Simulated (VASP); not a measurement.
# ZrZn (Pm-3m) in VASP: a series of runs

Runs on ZrZn. Level: r2SCAN+D4. Tasks: single point.

All numbers are computed with VASP 6.6.1; they aren't measurements. Logs are shortened: lines on timing, memory, paths and dates and some standing lists are left out, and cuts for length are marked.

## 1. The cell of the first run

Symmetry: Pm-3m, No. 221, cubic system. The conventional cell has a = 3.336 Å, b = 3.336 Å, c = 3.336 Å, α = 90.00°, β = 90.00°, γ = 90.00°. Zr (site symmetry m-3m) has 8 Zn at 2.89 Å and 6 Zr at 3.34 Å within 3.8 Å. Within 3.8 Å of Zn (site symmetry m-3m) lie 8 Zr at 2.89 Å and 6 Zn at 3.34 Å.

## 2. Single point, r2SCAN+D4

Input file POSCAR:

```
ZrZn
1.0
    3.3360000000      0.0000000000      0.0000000000
    0.0000000000      3.3360000000      0.0000000000
    0.0000000000      0.0000000000      3.3360000000
Zr Zn
1 1
Direct
    0.5000000000      0.5000000000      0.5000000000
    0.0000000000      0.0000000000      0.0000000000
```

Input file INCAR.step1:

```
SYSTEM = ZrZn
  PREC = Accurate
  ENCUT = 550
  ISMEAR = 1
  SIGMA = 0.1
  LREAL = .FALSE.
  LASPH = .TRUE.
  NELM = 120
  NBANDS = 19
  GGA = PE
  ALGO = Normal
  EDIFF = 1E-5
  LWAVE = .TRUE.
  LCHARG = .FALSE.
  GGA_COMPAT = .FALSE.
```

Input file INCAR.step2:

```
SYSTEM = ZrZn
  PREC = Accurate
  ENCUT = 550
  EDIFF = 1E-6
  ISMEAR = 1
  SIGMA = 0.1
  LREAL = .FALSE.
  LASPH = .TRUE.
  NELM = 120
  ALGO = Normal
  ISIF = 2
  LWAVE = .FALSE.
  LCHARG = .FALSE.
  METAGGA = R2SCAN
  LMIXTAU = .TRUE.
  IVDW = 13
  VDW_S6 = 1.0
  VDW_S8 = 0.6018749
  VDW_A1 = 0.51559235
  VDW_A2 = 5.77342911
  NBANDS = 19
  ISTART = 1
  GGA_COMPAT = .FALSE.
```

Input file KPOINTS:

```
regular mesh
0
G
  6 6 6
  0 0 0
```

Potentials or basis: VASP PAW PBE potentials, release 64 (Zr_sv, Zn).

Started as:

```
> cat potpaw_PBE.64/Zr_sv/POTCAR potpaw_PBE.64/Zn/POTCAR > POTCAR
> cp INCAR.step1 INCAR
> mpirun -np 1 vasp_std > vasp.out
> cp INCAR.step2 INCAR
> mpirun -np 1 vasp_std > vasp.out
```

OUTCAR:

```text
SYSTEM = ZrZn
   PREC = Accurate
   ENCUT = 550
   EDIFF = 1E-6
   ISMEAR = 1
   LREAL = .FALSE.
   LASPH = .TRUE.
   NELM = 120
   ISIF = 2
   METAGGA = R2SCAN
   IVDW = 13
   ISTART = 1

 ion  position               nearest neighbor table
   1  0.500  0.500  0.500-   2 2.89   2 2.89   2 2.89   2 2.89   2 2.89   2 2.89   2 2.89   2 2.89

   2  0.000  0.000  0.000-   1 2.89   1 2.89   1 2.89   1 2.89   1 2.89   1 2.89   1 2.89   1 2.89

  LATTYP: Found a simple cubic cell.
 ALAT       =     3.3360000000

  Lattice vectors:

 A1 = (   3.3360000000,   0.0000000000,   0.0000000000)
 A2 = (   0.0000000000,   3.3360000000,   0.0000000000)
 A3 = (   0.0000000000,   0.0000000000,   3.3360000000)

Analysis of symmetry for initial positions (statically):
=====================================================================
 Subroutine PRICEL returns:
 Original cell was already a primitive cell.

 Routine SETGRP: Setting up the symmetry group for a
 simple cubic supercell.

 Subroutine GETGRP returns: Found 48 space group operations
 (whereof 48 operations were pure point group operations)
 out of a pool of 48 trial point group operations.

The static configuration has the point symmetry O_h .

Analysis of symmetry for dynamics (positions and initial velocities):
=====================================================================
 Subroutine PRICEL returns:
 Original cell was already a primitive cell.

 Routine SETGRP: Setting up the symmetry group for a
 simple cubic supercell.

 Subroutine GETGRP returns: Found 48 space group operations
 (whereof 48 operations were pure point group operations)
 out of a pool of 48 trial point group operations.

The dynamic configuration has the point symmetry O_h .

 Subroutine INISYM returns: Found 48 space group operations
 (whereof 48 operations are pure point group operations),
 and found     1 'primitive' translations

----------------------------------------------------------------------------------------

                                     Primitive cell

  volume of cell :      37.1260

  direct lattice vectors                    reciprocal lattice vectors
     3.336000000  0.000000000  0.000000000     0.299760192  0.000000000  0.000000000
     0.000000000  3.336000000  0.000000000     0.000000000  0.299760192  0.000000000
     0.000000000  0.000000000  3.336000000     0.000000000  0.000000000  0.299760192

  length of vectors
     3.336000000  3.336000000  3.336000000     0.299760192  0.299760192  0.299760192

  position of ions in fractional coordinates (direct lattice)
     0.500000000  0.500000000  0.500000000
     0.000000000  0.000000000  0.000000000

  ion indices of the primitive-cell ions
   primitive index   ion index
                 1           1
                 2           2

----------------------------------------------------------------------------------------

 KPOINTS: regular mesh

Automatic generation of k-mesh.
 Grid dimensions read from file:
 generate k-points for:    6    6    6

 Generating k-lattice:

  Cartesian coordinates                     Fractional coordinates (reciprocal lattice)
     0.049960032  0.000000000  0.000000000     0.166666667  0.000000000  0.000000000
     0.000000000  0.049960032  0.000000000     0.000000000  0.166666667  0.000000000
     0.000000000  0.000000000  0.049960032     0.000000000  0.000000000  0.166666667

  Length of vectors
     0.049960032  0.049960032  0.049960032

  Shift w.r.t. Gamma in fractional coordinates (k-lattice)
     0.000000000  0.000000000  0.000000000

 Subroutine IBZKPT returns following result:
 ===========================================

 Found     20 irreducible k-points:

 Following reciprocal coordinates:
            Coordinates               Weight
  0.000000  0.000000  0.000000      1.000000
  0.166667  0.000000  0.000000      6.000000
  0.333333  0.000000  0.000000      6.000000
  0.500000  0.000000  0.000000      3.000000
  0.166667  0.166667  0.000000     12.000000
  0.333333  0.166667  0.000000     24.000000
[... 12 lines left out ...]
  0.500000  0.500000  0.333333      6.000000
  0.500000  0.500000  0.500000      1.000000
   k-points           NKPTS =     20   k-points in BZ     NKDIM =     20   number of bands    NBANDS=     19
   number of dos      NEDOS =    301   number of ions     NIONS =      2
   total plane-waves  NPLWV =  21952
   dimension x,y,z NGX =    28 NGY =   28 NGZ =   28
   dimension x,y,z NGXF=    56 NGYF=   56 NGZF=   56
   ions per type =               1   1
   NGX,Y,Z   is equivalent  to a cutoff of  13.95, 13.95, 13.95 a.u.
   NGXF,Y,Z  is equivalent  to a cutoff of  27.91, 27.91, 27.91 a.u.
 SYSTEM =  ZrZn
   PREC   = accura    normal or accurate (medium, high low for compatibility)
   ISTART =      1    job   : 0-new  1-cont  2-samecut
   ICHARG =      0    charge: 1-file 2-atom 10-const
   ISPIN  =      1    spin polarized calculation?
   LNONCOLLINEAR =      F non collinear calculations
   LSORBIT =      F    spin-orbit coupling
   LASPH  =      T    aspherical Exc in radial PAW
   ENCUT  =  550.0 eV  40.42 Ry    6.36 a.u.   6.38  6.38  6.38*2*pi/ulx,y,z
   NELM   =    120;   NELMIN=  2; NELMDL=  0     # of ELM steps
   EDIFF  = 0.1E-05   stopping-criterion for ELM
   LREAL  =      F    real-space projection
   EDIFFG = 0.1E-04   stopping-criterion for IOM
   NSW    =      0    number of steps for IOM
   IBRION =     -1    ionic relax: 0-MD 1-quasi-New 2-CG
   NFREE  =      0    steps in history (QN), initial steepest desc. (CG)
   ISIF   =      2    stress and relaxation
   ISYM   =      2    0-nonsym 1-usesym 2-fastsym
   POTIM  = 0.5000    time-step for ionic-motion
   TEBEG  =    0.0;   TEEND  =   0.0 temperature during run
   PSTRESS=    0.0 pullay stress
   NELECT =      24.0000    total number of electrons
   NUPDOWN=      -1.0000    fix difference up-down
   EMIN   =  10.00;   EMAX   =-10.00  energy-range for DOS
   EFERMI =   0.00;   METHOD = LEGACY
   ISMEAR =     1;   SIGMA  =   0.10  broadening in eV -4-tet -1-fermi 0-gaus
   EFERMI_NEDOS =   21; number of points for ismear=-14 and -15
   IALGO  =     38    algorithm
   IMIX   =      4    mixing-type and parameters
     AMIX     =   0.40;   BMIX     =  1.00
     AMIX_MAG =   1.60;   BMIX_MAG =  1.00
  volume/ion in A,a.u.               =      18.56       125.27
  Fermi-wavevector in a.u.,A,eV,Ry     =   1.415530  2.674965 27.262352  2.003726
  Thomas-Fermi vector in A             =   2.536959
   LORBIT       =      0    0 simple, 1 ext, 2 COOP (PROOUT), +10 PAW based schemes
   METAGGA = R2SCAN    functional components
   LHFCALC =     F    Hartree Fock is set to
   AEXX    =    0.0000 exact exchange contribution
   IVDW    =    13    specifies the selected vdW correction
   LEPSILON=     F    determine dielectric tensor
   LRPA    =     F    only Hartree local field effects (RPA)
 non-spin polarized calculation
 Methfessel and Paxton  Order N= 1 SIGMA  =   0.10
  energy-cutoff  :      550.00
  volume of cell :       37.13
 maximum number of plane-waves:      1108
 NGX is ok and might be reduce to    28
   NGX = 13   NGY = 13   NGZ = 13

 number of electron      23.9999991 magnetization

 Free energy of the ion-electron system (eV)
  ---------------------------------------------------
  ext. energy  EPLUGINS =         0.00000000
  ---------------------------------------------------
  free energy    TOTEN  =       -32.30227698 eV

  energy without entropy =      -32.30207555  energy(sigma->0) =      -32.30220984

 E-fermi :   6.6581     XC(G=0): -12.4548

 val. band max:        6.6338563429   @ k =   0.5000   0.3333   0.0000
 cond. band min:       6.9317018725   @ k =   0.5000   0.1667   0.1667
 fundamental gap:      0.2978455296
 Fermi energy:         6.6581037932

 k-point     1 :       0.0000    0.0000    0.0000
  band No.  band energies     occupation
      1     -43.8714      2.00000
      2     -21.0265      2.00000
      3     -21.0265      2.00000
      4     -21.0265      2.00000
      5      -1.5529      2.00000
      6      -0.8619      2.00000
[... 11 lines left out ...]
     18      12.5220      0.00000
     19      18.9273      0.00000

 k-point     2 :       0.1667    0.0000    0.0000
  band No.  band energies     occupation
      1     -43.8632      2.00000
      2     -21.1316      2.00000
      3     -21.0179      2.00000
      4     -21.0179      2.00000
      5      -1.0773      2.00000
      6      -0.8259      2.00000
[... 11 lines left out ...]
     18      14.0999      0.00000
     19      18.5316      0.00000

 k-point     3 :       0.3333    0.0000    0.0000
  band No.  band energies     occupation
      1     -43.8467      2.00000
      2     -21.3362      2.00000
      3     -21.0006      2.00000
      4     -21.0006      2.00000
      5      -0.7532      2.00000
      6      -0.6638      2.00000
[... 11 lines left out ...]
     18      16.5655      0.00000
     19      16.5655      0.00000

 k-point     4 :       0.5000    0.0000    0.0000
  band No.  band energies     occupation
      1     -43.8384      2.00000
      2     -21.4358      2.00000
      3     -20.9920      2.00000
      4     -20.9920      2.00000
      5      -0.7165      2.00000
      6      -0.5910      2.00000
[... 11 lines left out ...]
     18      18.1199      0.00000
     19      19.2541      0.00000

 k-point     5 :       0.1667    0.1667    0.0000
  band No.  band energies     occupation
      1     -43.8550      2.00000
      2     -21.1273      2.00000
      3     -21.1150      2.00000
      4     -21.0091      2.00000
      5      -0.8105      2.00000
      6      -0.7180      2.00000
[... 11 lines left out ...]
     18      15.1824      0.00000
     19      18.3975      0.00000
[... 246 lines left out ...]
      2     -21.2647      2.00000
      3     -21.2540      2.00000
      4     -21.2540      2.00000
      5      -0.6899      2.00000
      6      -0.6161      2.00000
[... 11 lines left out ...]
     18      14.5617      0.00000
     19      17.4539      0.00000

 k-point    18 :       0.5000    0.3333    0.3333
  band No.  band energies     occupation
      1     -43.7914      2.00000
      2     -21.3494      2.00000
      3     -21.2481      2.00000
      4     -21.2426      2.00000
      5      -0.7040      2.00000
      6      -0.6289      2.00000
[... 11 lines left out ...]
     18      16.1792      0.00000
     19      16.9526      0.00000

 k-point    19 :       0.5000    0.5000    0.3333
  band No.  band energies     occupation
      1     -43.7836      2.00000
      2     -21.3362      2.00000
      3     -21.3362      2.00000
      4     -21.2338      2.00000
      5      -0.6833      2.00000
      6      -0.6388      2.00000
[... 11 lines left out ...]
     18      14.3947      0.00000
     19      17.1439      0.00000

 k-point    20 :       0.5000    0.5000    0.5000
  band No.  band energies     occupation
      1     -43.7758      2.00000
      2     -21.3240      2.00000
      3     -21.3240      2.00000
      4     -21.3240      2.00000
      5      -0.6398      2.00000
      6      -0.6398      2.00000
[... 11 lines left out ...]
     18      12.7326      0.00000
     19      17.2039      0.00000

------------------------ aborting loop because EDIFF is reached ----------------------------------------

  DFT-D4 for vdW energy calculation

  Edisp (eV):   -0.17429

  FORCE on cell =-STRESS in cart. coord.  units (eV):
  Direction    XX          YY          ZZ          XY          YZ          ZX
  --------------------------------------------------------------------------------------
  -------------------------------------------------------------------------------------
  Total      -0.47046    -0.47046    -0.47046    -0.00000    -0.00000     0.00000
  in kB     -20.30293   -20.30293   -20.30293    -0.00000    -0.00000     0.00000
  external pressure =      -20.30 kB  Pullay stress =        0.00 kB

 VOLUME and BASIS-vectors are now :
 -----------------------------------------------------------------------------
  energy-cutoff  :      550.00
  volume of cell :       37.13
      direct lattice vectors                 reciprocal lattice vectors
     3.336000000  0.000000000  0.000000000     0.299760192  0.000000000  0.000000000
     0.000000000  3.336000000  0.000000000     0.000000000  0.299760192  0.000000000
     0.000000000  0.000000000  3.336000000     0.000000000  0.000000000  0.299760192

 POSITION                                       TOTAL-FORCE (eV/Angst)
 -----------------------------------------------------------------------------------
      1.66800      1.66800      1.66800         0.000000      0.000000      0.000000
      0.00000      0.00000      0.00000         0.000000      0.000000      0.000000
 -----------------------------------------------------------------------------------
    total drift:                               -0.000000      0.000000      0.000000

  FREE ENERGIE OF THE ION-ELECTRON SYSTEM (eV)
  ---------------------------------------------------
  free  energy   TOTEN  =       -32.4765686547 eV

  energy  without entropy=      -32.4763672197  energy(sigma->0) =      -32.47650151
```

It took 34 s on 1 thread of Intel Xeon 6975P-C (Granite Rapids), shared host; peak memory 0.16 GiB.

Results:

```yaml
Free_energy: -32.4766 eV
Pressure: -2.0 GPa
Band_gap_on_the_k_mesh: zero (bands 12 and 13 overlap by 0.30 eV)
Dispersion_energy_per_atom: -0.087 eV
```

Caveat: the PAW data sets were made with another functional, which shifts forces and pressure a little.

## 3. Single point, r2SCAN+D4

POSCAR is that of step 2.

Input file INCAR.step1:

```
PREC = Accurate
ENCUT = 550
ISMEAR = 1
SIGMA = 0.1
LREAL = F
LASPH = T
NELM = 120
NBANDS = 19
GGA = PE
ALGO = Normal
EDIFF = 1E-5
LWAVE = T
LCHARG = F
GGA_COMPAT = F
```

Input file INCAR.step2:

```
PREC = Accurate
ENCUT = 550
EDIFF = 1E-6
ISMEAR = 1
SIGMA = 0.1
LREAL = F
LASPH = T
NELM = 120
ALGO = Normal
ISIF = 2
LWAVE = F
LCHARG = F
METAGGA = R2SCAN
LMIXTAU = T
IVDW = 13
VDW_S6 = 1.0
VDW_S8 = 0.6018749
VDW_A1 = 0.51559235
VDW_A2 = 5.77342911
NBANDS = 19
ISTART = 1
GGA_COMPAT = F
```

Input file KPOINTS:

```
Automatic mesh
0
Gamma
  6 6 6
```

Potentials or basis: VASP PAW PBE potentials, release 64 (Zr_sv, Zn).

Started as:

```
> cat potpaw_PBE.64/Zr_sv/POTCAR potpaw_PBE.64/Zn/POTCAR > POTCAR
> cp INCAR.step1 INCAR
> mpirun -np 1 vasp_std > vasp.out
> cp INCAR.step2 INCAR
> mpirun -np 1 vasp_std > vasp.out
```

It took 27 s on 1 thread of Intel Xeon 6975P-C (Granite Rapids), shared host; peak memory 0.17 GiB.

It converged, with:

```
Free energy                : -32.4766 eV
Pressure                   : -2.0 GPa
Band gap on the k mesh     : zero (bands 12 and 13 overlap by 0.30 eV)
Dispersion energy per atom : -0.087 eV
```

Levels at points of the mesh, in eV from the Fermi level:
| k point | band 10 | band 11 | band 12 | band 13 | band 14 | band 15 |
| --- | --- | --- | --- | --- | --- | --- |
| (0.00, 0.00, 0.00) | -7.13 | -0.85 | -0.85 | 3.87 | 3.87 | 3.87 |
| (0.50, 0.00, 0.00) | -4.41 | -4.21 | -0.51 | 0.99 | 0.99 | 3.94 |
| (0.50, 0.50, 0.00) | -4.40 | -0.35 | -0.35 | -0.32 | 2.39 | 2.39 |
| (0.50, 0.50, 0.50) | -2.71 | -2.71 | -2.71 | 0.66 | 5.24 | 5.24 |

Caveat: the PAW data sets were made with another functional, which shifts forces and pressure a little.

The gap in the log of VASP goes by the Fermi energy; the results here count the filled bands.